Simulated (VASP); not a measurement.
# NaFe2O3 (P-3m1) in VASP: single point with PBEsol

Aim: the single point of NaFe2O3 with PBEsol.

Program: VASP 6.6.1. These are calculated values, not measurements. Logs are shortened: lines on timing, memory, paths and dates and some standing lists are left out, and cuts for length are marked.

## 1. The cell of the first run

It takes space group P-3m1 (No. 164, trigonal). Conventional cell: a = 2.971 Å, b = 2.971 Å, c = 7.562 Å, α = 90.00°, β = 90.00°, γ = 120.00°. Within 3.1 Å of Na (site symmetry -3m) lie 6 O at 2.29 Å and 6 Na at 2.97 Å and 6 Fe at 3.07 Å. Fe (site symmetry 3m) has 6 O at 2.00 to 2.11 Å within 2.7 Å. Within 2.7 Å of O (site symmetry 3m) lie 3 Fe at 2.00 Å and 3 Na at 2.29 Å. O (site symmetry -3m) has 6 Fe at 2.11 Å and 12 O at 2.84 to 2.97 Å within 3.0 Å.

## 2. Single point, PBEsol, collinear spin, ferromagnetic start (9.63 Å³/atom)

INCAR

```
SYSTEM = NaFe2O3
ALGO = Normal
EDIFF = 1E-7
ENCUT = 520
GGA = PS
ISIF = 2
ISMEAR = 0
ISPIN = 2
LASPH = .TRUE.
LCHARG = .FALSE.
LMAXMIX = 4
LORBIT = 11
LREAL = .FALSE.
LWAVE = .FALSE.
MAGMOM = 0 3.95 3.95 0.38 0.38 0.42
NBANDS = 34
NELM = 150
PREC = Accurate
SIGMA = 0.1
```

KPOINTS

```
k-points
0
G
  12 12 6
  0 0 0
```

POSCAR

```
NaFe2O3
1.0
    2.9706757592      0.0000000000      0.0000000000
   -1.4853378796      2.5726806739      0.0000000000
    0.0000000000      0.0000000000      7.5622917483
Na Fe O
1 2 3
Direct
    0.0000000000      0.0000000000      0.5000000000
    0.3333333333      0.6666666667      0.1629136225
    0.6666666667      0.3333333333      0.8370863775
    0.3333333333      0.6666666667      0.6999143983
    0.6666666667      0.3333333333      0.3000856017
    0.0000000000      0.0000000000      0.0000000000
```

Potentials or basis: VASP PAW PBE potentials, release 64 (Na_pv, Fe, O).

Command:

```console
$ cat potpaw_PBE.64/Na_pv/POTCAR potpaw_PBE.64/Fe/POTCAR potpaw_PBE.64/O/POTCAR > POTCAR
$ mpirun -np 1 vasp_std > vasp.out
```

OUTCAR:

```text
SYSTEM = NaFe2O3
   EDIFF = 1E-7
   ENCUT = 520
   GGA = PS
   ISIF = 2
   ISMEAR = 0
   ISPIN = 2
   LASPH = .TRUE.
   LORBIT = 11
   LREAL = .FALSE.
   NELM = 150
   PREC = Accurate

 ion  position               nearest neighbor table
   1  0.000  0.000  0.500-   4 2.29   5 2.29   5 2.29   4 2.29   5 2.29   4 2.29
   2  0.333  0.667  0.163-   5 2.00   5 2.00   5 2.00   6 2.11   6 2.11   6 2.11   3 3.00   3 3.00
                             3 3.00
   3  0.667  0.333  0.837-   4 2.00   4 2.00   4 2.00   6 2.11   6 2.11   6 2.11   2 3.00   2 3.00
                             2 3.00
   4  0.333  0.667  0.700-   3 2.00   3 2.00   3 2.00   1 2.29   1 2.29   1 2.29
   5  0.667  0.333  0.300-   2 2.00   2 2.00   2 2.00   1 2.29   1 2.29   1 2.29
   6  0.000  0.000  0.000-   2 2.11   3 2.11   3 2.11   2 2.11   3 2.11   2 2.11

  LATTYP: Found a hexagonal cell.
 ALAT       =     2.9706757592
 C/A-ratio  =     2.5456469710

  Lattice vectors:

 A1 = (   2.9706757592,   0.0000000000,   0.0000000000)
 A2 = (  -1.4853378796,   2.5726806739,   0.0000000000)
 A3 = (   0.0000000000,   0.0000000000,   7.5622917483)

Analysis of symmetry for initial positions (statically):
=====================================================================
 Subroutine PRICEL returns:
 Original cell was already a primitive cell.

 Routine SETGRP: Setting up the symmetry group for a
 hexagonal supercell.

 Subroutine GETGRP returns: Found 12 space group operations
 (whereof 12 operations were pure point group operations)
 out of a pool of 24 trial point group operations.

The static configuration has the point symmetry D_3d.

Analysis of symmetry for dynamics (positions and initial velocities):
=====================================================================
 Subroutine PRICEL returns:
 Original cell was already a primitive cell.

 Routine SETGRP: Setting up the symmetry group for a
 hexagonal supercell.

 Subroutine GETGRP returns: Found 12 space group operations
 (whereof 12 operations were pure point group operations)
 out of a pool of 24 trial point group operations.

The dynamic configuration has the point symmetry D_3d.

Analysis of structural, dynamic, and magnetic symmetry:
=====================================================================
 Subroutine PRICEL returns:
 Original cell was already a primitive cell.

 Routine SETGRP: Setting up the symmetry group for a
 hexagonal supercell.

 Subroutine GETGRP returns: Found 12 space group operations
 (whereof 12 operations were pure point group operations)
 out of a pool of 24 trial point group operations.

The overall configuration has the point symmetry D_3d.

 Subroutine INISYM returns: Found 12 space group operations
 (whereof 12 operations are pure point group operations),
 and found     1 'primitive' translations

----------------------------------------------------------------------------------------

                                     Primitive cell

  volume of cell :      57.7956

  direct lattice vectors                    reciprocal lattice vectors
     2.970675759  0.000000000  0.000000000     0.336623745  0.194349810  0.000000000
    -1.485337880  2.572680674  0.000000000     0.000000000  0.388699620  0.000000000
     0.000000000  0.000000000  7.562291748     0.000000000  0.000000000  0.132235046

  length of vectors
     2.970675759  2.970675759  7.562291748     0.388699620  0.388699620  0.132235046

  position of ions in fractional coordinates (direct lattice)
     0.000000000  0.000000000  0.500000000
     0.333333333  0.666666667  0.162913622
     0.666666667  0.333333333  0.837086378
     0.333333333  0.666666667  0.699914398
     0.666666667  0.333333333  0.300085602
     0.000000000  0.000000000  0.000000000

  ion indices of the primitive-cell ions
   primitive index   ion index
                 1           1
                 2           2
                 3           3
                 4           4
                 5           5
                 6           6

----------------------------------------------------------------------------------------

 KPOINTS: k-points

Automatic generation of k-mesh.
 Grid dimensions read from file:
 generate k-points for:   12   12    6

[... 46 lines left out ...]
   number of dos      NEDOS =    301   number of ions     NIONS =      6
   total plane-waves  NPLWV =  32256
   dimension x,y,z NGX =    24 NGY =   24 NGZ =   56
   dimension x,y,z NGXF=    48 NGYF=   48 NGZF=  112
   ions per type =               1   2   3
   NGX,Y,Z   is equivalent  to a cutoff of  13.43, 13.43, 12.31 a.u.
   NGXF,Y,Z  is equivalent  to a cutoff of  26.86, 26.86, 24.62 a.u.
 SYSTEM =  NaFe2O3
   PREC   = accura    normal or accurate (medium, high low for compatibility)
   ISTART =      0    job   : 0-new  1-cont  2-samecut
   ICHARG =      2    charge: 1-file 2-atom 10-const
   ISPIN  =      2    spin polarized calculation?
   LNONCOLLINEAR =      F non collinear calculations
   LSORBIT =      F    spin-orbit coupling
   LASPH  =      T    aspherical Exc in radial PAW
   ENCUT  =  520.0 eV  38.22 Ry    6.18 a.u.   5.52  5.52 14.06*2*pi/ulx,y,z
   NELM   =    150;   NELMIN=  2; NELMDL= -5     # of ELM steps
   EDIFF  = 0.1E-06   stopping-criterion for ELM
   LREAL  =      F    real-space projection
   EDIFFG = 0.1E-05   stopping-criterion for IOM
   NSW    =      0    number of steps for IOM
   IBRION =     -1    ionic relax: 0-MD 1-quasi-New 2-CG
   NFREE  =      0    steps in history (QN), initial steepest desc. (CG)
   ISIF   =      2    stress and relaxation
   ISYM   =      2    0-nonsym 1-usesym 2-fastsym
   POTIM  = 0.5000    time-step for ionic-motion
   TEBEG  =    0.0;   TEEND  =   0.0 temperature during run
   PSTRESS=    0.0 pullay stress
   NELECT =      41.0000    total number of electrons
   NUPDOWN=      -1.0000    fix difference up-down
   EMIN   =  10.00;   EMAX   =-10.00  energy-range for DOS
   EFERMI =   0.00;   METHOD = LEGACY
   ISMEAR =     0;   SIGMA  =   0.10  broadening in eV -4-tet -1-fermi 0-gaus
   EFERMI_NEDOS =   21; number of points for ismear=-14 and -15
   IALGO  =     38    algorithm
   IMIX   =      4    mixing-type and parameters
     AMIX     =   0.40;   BMIX     =  1.00
     AMIX_MAG =   1.60;   BMIX_MAG =  1.00
  volume/ion in A,a.u.               =       9.63        65.00
  Fermi-wavevector in a.u.,A,eV,Ry     =   1.460062  2.759117 29.004637  2.131781
  Thomas-Fermi vector in A             =   2.576556
   LORBIT       =     11    0 simple, 1 ext, 2 COOP (PROOUT), +10 PAW based schemes
   GGA     = PS    functional components
   LHFCALC =     F    Hartree Fock is set to
   AEXX    =    0.0000 exact exchange contribution
   IVDW    =     0    specifies the selected vdW correction
   LEPSILON=     F    determine dielectric tensor
   LRPA    =     F    only Hartree local field effects (RPA)
 spin polarized calculation
 Gauss-broadening in eV      SIGMA  =   0.10
  energy-cutoff  :      520.00
  volume of cell :       57.80
 maximum number of plane-waves:      1600
 NGX is ok and might be reduce to    24
   NGX = 11   NGY = 11   NGZ = 29

 number of electron      40.9999997 magnetization       8.7219642

 Free energy of the ion-electron system (eV)
  ---------------------------------------------------
  ext. energy  EPLUGINS =         0.00000000
  ---------------------------------------------------
  free energy    TOTEN  =       -42.14158516 eV

  energy without entropy =      -42.12627859  energy(sigma->0) =      -42.13393188

 E-fermi :   5.2100     XC(G=0): -11.9940

 val. band max:        5.2058461921   @ k =   0.0833   0.0000   0.0000
 cond. band min:       5.2102459765   @ k =   0.1667   0.0833   0.5000
 fundamental gap:      0.0043997844
 Fermi energy:         5.2099613591

 spin component 1

 k-point     1 :       0.0000    0.0000    0.0000
  band No.  band energies     occupation
      1     -17.4764      1.00000
      2     -17.1983      1.00000
      3     -17.1983      1.00000
      4     -15.4195      1.00000
      5     -13.6082      1.00000
      6     -13.5899      1.00000
[... 829 lines left out ...]
     31      17.4047      0.00000
     32      18.8792      0.00000

 [... further k-points ...]

 spin component 2

 k-point     1 :       0.0000    0.0000    0.0000
  band No.  band energies     occupation
      1     -17.4393      1.00000
      2     -17.1892      1.00000
      3     -17.1892      1.00000
      4     -14.8008      1.00000
      5     -13.0412      1.00000
      6     -12.9971      1.00000
[... 829 lines left out ...]
     31      18.4171      0.00000
     32      19.4864      0.00000

 [... further k-points ...]

 [bands above 32 left out]

------------------------ aborting loop because EDIFF is reached ----------------------------------------

  FORCE on cell =-STRESS in cart. coord.  units (eV):
  Direction    XX          YY          ZZ          XY          YZ          ZX
  --------------------------------------------------------------------------------------
  -------------------------------------------------------------------------------------
  Total        3.4247263      3.4247263      3.4221641      0.0000000      0.0000000      0.0000000
  in kB       94.9383957     94.9383957     94.8673671      0.0000000      0.0000000      0.0000000
  external PRESSURE =      94.9147195 kB  Pullay stress =       0.0000000 kB

 VOLUME and BASIS-vectors are now :
 -----------------------------------------------------------------------------
  energy-cutoff  :      520.00
  volume of cell :       57.80
      direct lattice vectors                 reciprocal lattice vectors
     2.970675759  0.000000000  0.000000000     0.336623745  0.194349810  0.000000000
    -1.485337880  2.572680674  0.000000000     0.000000000  0.388699620  0.000000000
     0.000000000  0.000000000  7.562291748     0.000000000  0.000000000  0.132235046

 POSITION                                       TOTAL-FORCE (eV/Angst)
 -----------------------------------------------------------------------------------
      0.00000      0.00000      3.78115         0.000000      0.000000      0.000000
     -0.00000      1.71512      1.23200        -0.000000     -0.000000     -0.020283
      1.48534      0.85756      6.33029         0.000000      0.000000      0.020283
     -0.00000      1.71512      5.29296         0.000000     -0.000000     -0.015910
      1.48534      0.85756      2.26933        -0.000000      0.000000      0.015910
      0.00000      0.00000      0.00000         0.000000      0.000000      0.000000
 -----------------------------------------------------------------------------------
    total drift:                               -0.000000      0.000000      0.000000

  FREE ENERGIE OF THE ION-ELECTRON SYSTEM (eV)
  ---------------------------------------------------
  free  energy   TOTEN  =       -42.1415851647 eV

  energy  without entropy=      -42.1262785866  energy(sigma->0) =      -42.13393188

 total charge

# of ion       s       p       d       tot
------------------------------------------
    1        0.077   6.023   0.000   6.100
    2        0.360   0.502   6.036   6.898
    3        0.360   0.502   6.036   6.898
    4        1.555   3.458   0.000   5.013
    5        1.555   3.458   0.000   5.013
    6        1.559   3.450   0.000   5.008
--------------------------------------------------
tot          5.465  17.394  12.072  34.931

 magnetization (x)

# of ion       s       p       d       tot
------------------------------------------
    1        0.006   0.004   0.000   0.011
    2        0.021   0.029   3.682   3.732
    3        0.021   0.029   3.682   3.732
    4        0.018   0.291   0.000   0.310
    5        0.018   0.291   0.000   0.310
    6        0.033   0.303   0.000   0.337
--------------------------------------------------
tot          0.119   0.949   7.363   8.431
```

Run time: 9.2 min. Hardware: 1 thread of AMD EPYC 7R43 (Zen 3), shared host; peak memory 0.37 GiB.

What came out:

```
Free energy                                           : -42.1416 eV
Pressure                                              : 9.5 GPa
Largest force                                         : 0.020 eV/Å
Net moment                                            : 8.72 μB per cell
Site moments                                          : Na +0.01; Fe +3.73; O +0.31, +0.34 (each value once) μB
Valence electrons inside the program's atomic spheres : Na 6.10; Fe 6.90; O 5.01
```

Forces in eV/Å, atoms in the order of the input:
```
Na   0.000  0.000  0.000
Fe   0.000  0.000 -0.020
Fe   0.000  0.000  0.020
O    0.000  0.000 -0.016
O    0.000  0.000  0.016
O    0.000  0.000  0.000
```

Caveat: the cell stands under pressure; the PAW data sets were made with another functional, which shifts forces and pressure a little; semilocal functionals often make such compounds metallic where correlation or magnetic order opens a gap, which also shifts bond lengths; the run started ferromagnetic, and an antiferromagnetic order may lie lower in energy. With open d or f shells a metallic result of PBEsol can be an artefact of self-interaction; +U or a hybrid may open a gap.
